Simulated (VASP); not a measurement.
# LaZn in VASP: single point with PBEsol

Aim: the single point of LaZn with PBEsol.

All numbers are computed with VASP 6.6.1; they aren't measurements. Logs are shortened: lines on timing, memory, paths and dates and some standing lists are left out, and cuts for length are marked.

## 1. The cell of the first run

The cell holds a slab with vacuum, 6 atoms: a = 3.750 Å, b = 3.750 Å, c = 21.375 Å, α = 90.00°, β = 90.00°, γ = 90.00°.

## 2. Single point, PBEsol

File INCAR:

```
SYSTEM = LaZn
PREC = Accurate
ENCUT = 400
EDIFF = 1E-6
ISMEAR = 1
SIGMA = 0.1
LREAL = .FALSE.
LASPH = .TRUE.
NELM = 200
ALGO = Normal
ISIF = 2
LWAVE = .FALSE.
LCHARG = .FALSE.
LDIPOL = .TRUE.
IDIPOL = 3
DIPOL = 0.5 0.5 0.500
GGA = PS
NBANDS = 44
GGA_COMPAT = .FALSE.
LMAXMIX = 6
NELMDL = -8
```

File KPOINTS:

```
Automatic mesh
0
G
  5 5 1
  0 0 0
```

File POSCAR:

```
LaZn
1.0
    3.7500000000      0.0000000000      0.0000000000
    0.0000000000      3.7500000000      0.0000000000
    0.0000000000      0.0000000000     21.3750000000
La Zn
3 3
Direct
    0.5000000000      0.5000000000      0.3684210526
    0.5000000000      0.5000000000      0.5438596491
    0.5000000000      0.5000000000      0.7192982456
    0.0000000000      0.0000000000      0.2807017544
    0.0000000000      0.0000000000      0.4561403509
    0.0000000000      0.0000000000      0.6315789474
```

Potentials or basis: VASP PAW PBE potentials, release 64 (La, Zn).

The run is started by

```console
$ cat potpaw_PBE.64/La/POTCAR potpaw_PBE.64/Zn/POTCAR > POTCAR
$ mpirun -np 1 vasp_std > vasp.out
```

OUTCAR:

```text
SYSTEM = LaZn
   PREC = Accurate
   ENCUT = 400
   EDIFF = 1E-6
   ISMEAR = 1
   LREAL = .FALSE.
   LASPH = .TRUE.
   NELM = 200
   ISIF = 2
   GGA = PS
   NELMDL = -8

 ion  position               nearest neighbor table
   1  0.500  0.500  0.368-   4 3.25   4 3.25   4 3.25   4 3.25   5 3.25   5 3.25   5 3.25   5 3.25

   2  0.500  0.500  0.544-   5 3.25   5 3.25   5 3.25   5 3.25   6 3.25   6 3.25   6 3.25   6 3.25

   3  0.500  0.500  0.719-   6 3.25   6 3.25   6 3.25   6 3.25
   4  0.000  0.000  0.281-   1 3.25   1 3.25   1 3.25   1 3.25
   5  0.000  0.000  0.456-   2 3.25   2 3.25   2 3.25   2 3.25   1 3.25   1 3.25   1 3.25   1 3.25

   6  0.000  0.000  0.632-   3 3.25   3 3.25   3 3.25   3 3.25   2 3.25   2 3.25   2 3.25   2 3.25

  LATTYP: Found a simple tetragonal cell.
 ALAT       =     3.7500000000
 C/A-ratio  =     5.7000000000

  Lattice vectors:

 A1 = (   3.7500000000,   0.0000000000,   0.0000000000)
 A2 = (   0.0000000000,   3.7500000000,   0.0000000000)
 A3 = (   0.0000000000,   0.0000000000,  21.3750000000)

Analysis of symmetry for initial positions (statically):
=====================================================================
 Subroutine PRICEL returns:
 Original cell was already a primitive cell.

 Routine SETGRP: Setting up the symmetry group for a
 simple tetragonal supercell.

 Subroutine GETGRP returns: Found  8 space group operations
 (whereof  8 operations were pure point group operations)
 out of a pool of 16 trial point group operations.

The static configuration has the point symmetry C_4v.

Analysis of symmetry for dynamics (positions and initial velocities):
=====================================================================
 Subroutine PRICEL returns:
 Original cell was already a primitive cell.

 Routine SETGRP: Setting up the symmetry group for a
 simple tetragonal supercell.

 Subroutine GETGRP returns: Found  8 space group operations
 (whereof  8 operations were pure point group operations)
 out of a pool of 16 trial point group operations.

The dynamic configuration has the point symmetry C_4v.

 Subroutine INISYM returns: Found  8 space group operations
 (whereof  8 operations are pure point group operations),
 and found     1 'primitive' translations
[... 87 lines left out ...]
   NSW    =      0    number of steps for IOM
   IBRION =     -1    ionic relax: 0-MD 1-quasi-New 2-CG
   NFREE  =      0    steps in history (QN), initial steepest desc. (CG)
   ISIF   =      2    stress and relaxation
   ISYM   =      2    0-nonsym 1-usesym 2-fastsym
   POTIM  = 0.5000    time-step for ionic-motion
   TEBEG  =    0.0;   TEEND  =   0.0 temperature during run
   PSTRESS=    0.0 pullay stress
   NELECT =      69.0000    total number of electrons
   NUPDOWN=      -1.0000    fix difference up-down
   EMIN   =  10.00;   EMAX   =-10.00  energy-range for DOS
   EFERMI =   0.00;   METHOD = LEGACY
   ISMEAR =     1;   SIGMA  =   0.10  broadening in eV -4-tet -1-fermi 0-gaus
   EFERMI_NEDOS =   21; number of points for ismear=-14 and -15
   IALGO  =     38    algorithm
   IMIX   =      4    mixing-type and parameters
     AMIX     =   0.40;   BMIX     =  1.00
     AMIX_MAG =   1.60;   BMIX_MAG =  1.00
  volume/ion in A,a.u.               =      50.10       338.08
  Fermi-wavevector in a.u.,A,eV,Ry     =   1.002386  1.894235 13.670829  1.004778
  Thomas-Fermi vector in A             =   2.134870
   LORBIT       =      0    0 simple, 1 ext, 2 COOP (PROOUT), +10 PAW based schemes
   GGA     = PS    functional components
   LHFCALC =     F    Hartree Fock is set to
   AEXX    =    0.0000 exact exchange contribution
   IVDW    =     0    specifies the selected vdW correction
   LEPSILON=     F    determine dielectric tensor
   LRPA    =     F    only Hartree local field effects (RPA)
 non-spin polarized calculation
 Methfessel and Paxton  Order N= 1 SIGMA  =   0.10
  energy-cutoff  :      400.00
  volume of cell :      300.59
 maximum number of plane-waves:      5478
   NGX = 13   NGY = 13   NGZ = 69

 dipolmoment           0.000000      0.000000      0.141086 electrons x Angstroem

 number of electron      69.0000174 magnetization

 dipolmoment           0.000000      0.000000     -0.079710 electrons x Angstroem

 Free energy of the ion-electron system (eV)
  ---------------------------------------------------
  ext. energy  EPLUGINS =         0.00000000
  ---------------------------------------------------
  free energy    TOTEN  =       -20.37540790 eV

  energy without entropy =      -20.37936747  energy(sigma->0) =      -20.37672776

 E-fermi :   1.7682     XC(G=0):  -6.3191

 val. band max:        1.6913176126   @ k =   0.0000   0.0000   0.0000
 cond. band min:       1.7774546520   @ k =   0.2000   0.2000   0.0000
 fundamental gap:      0.0861370395
 Fermi energy:         1.7681937753

 k-point     1 :       0.0000    0.0000    0.0000
  band No.  band energies     occupation
      1     -31.6358      2.00000
      2     -31.1818      2.00000
      3     -30.9698      2.00000
      4     -15.4848      2.00000
      5     -15.0592      2.00000
      6     -14.8761      2.00000
[... 271 lines left out ...]
     43       3.1317     -0.00000
     44       3.1945     -0.00000

------------------------ aborting loop because EDIFF is reached ----------------------------------------

 vacuum level on the upper side and lower side of the slab       (xc-potential included)        -1.208         0.002

  FORCE on cell =-STRESS in cart. coord.  units (eV):
  Direction    XX          YY          ZZ          XY          YZ          ZX
  --------------------------------------------------------------------------------------
  -------------------------------------------------------------------------------------
  Total       -4.0430527     -4.0430527     -3.9360015      0.0000000      0.0000000      0.0000000
  in kB      -21.5502011    -21.5502011    -20.9795991      0.0000000      0.0000000      0.0000000
  external PRESSURE =     -21.3600004 kB  Pullay stress =       0.0000000 kB

 VOLUME and BASIS-vectors are now :
 -----------------------------------------------------------------------------
  energy-cutoff  :      400.00
  volume of cell :      300.59
      direct lattice vectors                 reciprocal lattice vectors
     3.750000000  0.000000000  0.000000000     0.266666667  0.000000000  0.000000000
     0.000000000  3.750000000  0.000000000     0.000000000  0.266666667  0.000000000
     0.000000000  0.000000000 21.375000000     0.000000000  0.000000000  0.046783626

 POSITION                                       TOTAL-FORCE (eV/Angst)
 -----------------------------------------------------------------------------------
      1.87500      1.87500      7.87500        -0.000000     -0.000000     -0.054663
      1.87500      1.87500     11.62500        -0.000000      0.000000      0.091448
      1.87500      1.87500     15.37500        -0.000000      0.000000     -0.759644
      0.00000      0.00000      6.00000        -0.000000      0.000000      0.294519
      0.00000      0.00000      9.75000         0.000000      0.000000      0.068250
      0.00000      0.00000     13.50000        -0.000000      0.000000      0.360090
 -----------------------------------------------------------------------------------
    total drift:                                0.000000     -0.000000      0.005416

  FREE ENERGIE OF THE ION-ELECTRON SYSTEM (eV)
  ---------------------------------------------------
  free  energy   TOTEN  =       -20.3754079026 eV

  energy  without entropy=      -20.3793674703  energy(sigma->0) =      -20.37672776

 vacuum level on the upper side and lower side of the slab         3.910         5.152
```

OSZICAR:

```text
N       E                     dE             d eps       ncg     rms          rms(c)
DAV:   1     0.757016561422E+03    0.75702E+03   -0.22759E+04   528   0.162E+03
DAV:   2     0.221985634253E+03   -0.53503E+03   -0.51263E+03   632   0.365E+02
DAV:   3     0.712205326343E+01   -0.21486E+03   -0.21247E+03   784   0.257E+02
[... 22 lines left out ...]
DAV:  26    -0.203753882696E+02   -0.26320E-04   -0.68148E-05   800   0.378E-02    0.182E-02
DAV:  27    -0.203754021481E+02   -0.13878E-04   -0.39230E-05   768   0.314E-02    0.721E-03
DAV:  28    -0.203754058324E+02   -0.36843E-05   -0.96531E-06   736   0.187E-02    0.152E-03
DAV:  29    -0.203754069653E+02   -0.11330E-05   -0.65542E-07   488   0.734E-03    0.171E-03
DAV:  30    -0.203754079026E+02   -0.93729E-06   -0.14135E-06   528   0.861E-03
   1 F= -.20375408E+02 E0= -.20376728E+02  d E =0.395957E-02
```

It took 1.7 min on 1 thread of Intel Xeon Platinum 8488C (Sapphire Rapids), shared host; peak memory 0.28 GiB.

Results:

| Property | Result |
| --- | --- |
| Free energy | -20.3754 eV |
| Largest force | 0.760 eV/Å |
| Band gap on the k mesh | zero (an odd number of electrons rules out a gap without spin polarisation) |

Forces on the atoms (eV/Å):
```
La   0.000  0.000 -0.055
La   0.000  0.000  0.091
La   0.000  0.000 -0.760
Zn   0.000  0.000  0.295
Zn   0.000  0.000  0.068
Zn   0.000  0.000  0.360
```

Levels at points of the mesh, in eV from the Fermi level:
```csv
k point,band 31,band 32,band 33,band 34,band 35,band 36,band 37,band 38
"(0.00, 0.00, 0.00)",-2.18,-1.02,-0.52,-0.40,-0.37,-0.08,0.04,1.15
```

Caveat: the PAW data sets were made with another functional, which shifts forces and pressure a little; spin-orbit coupling is left out, which moves the levels of the heavy elements.
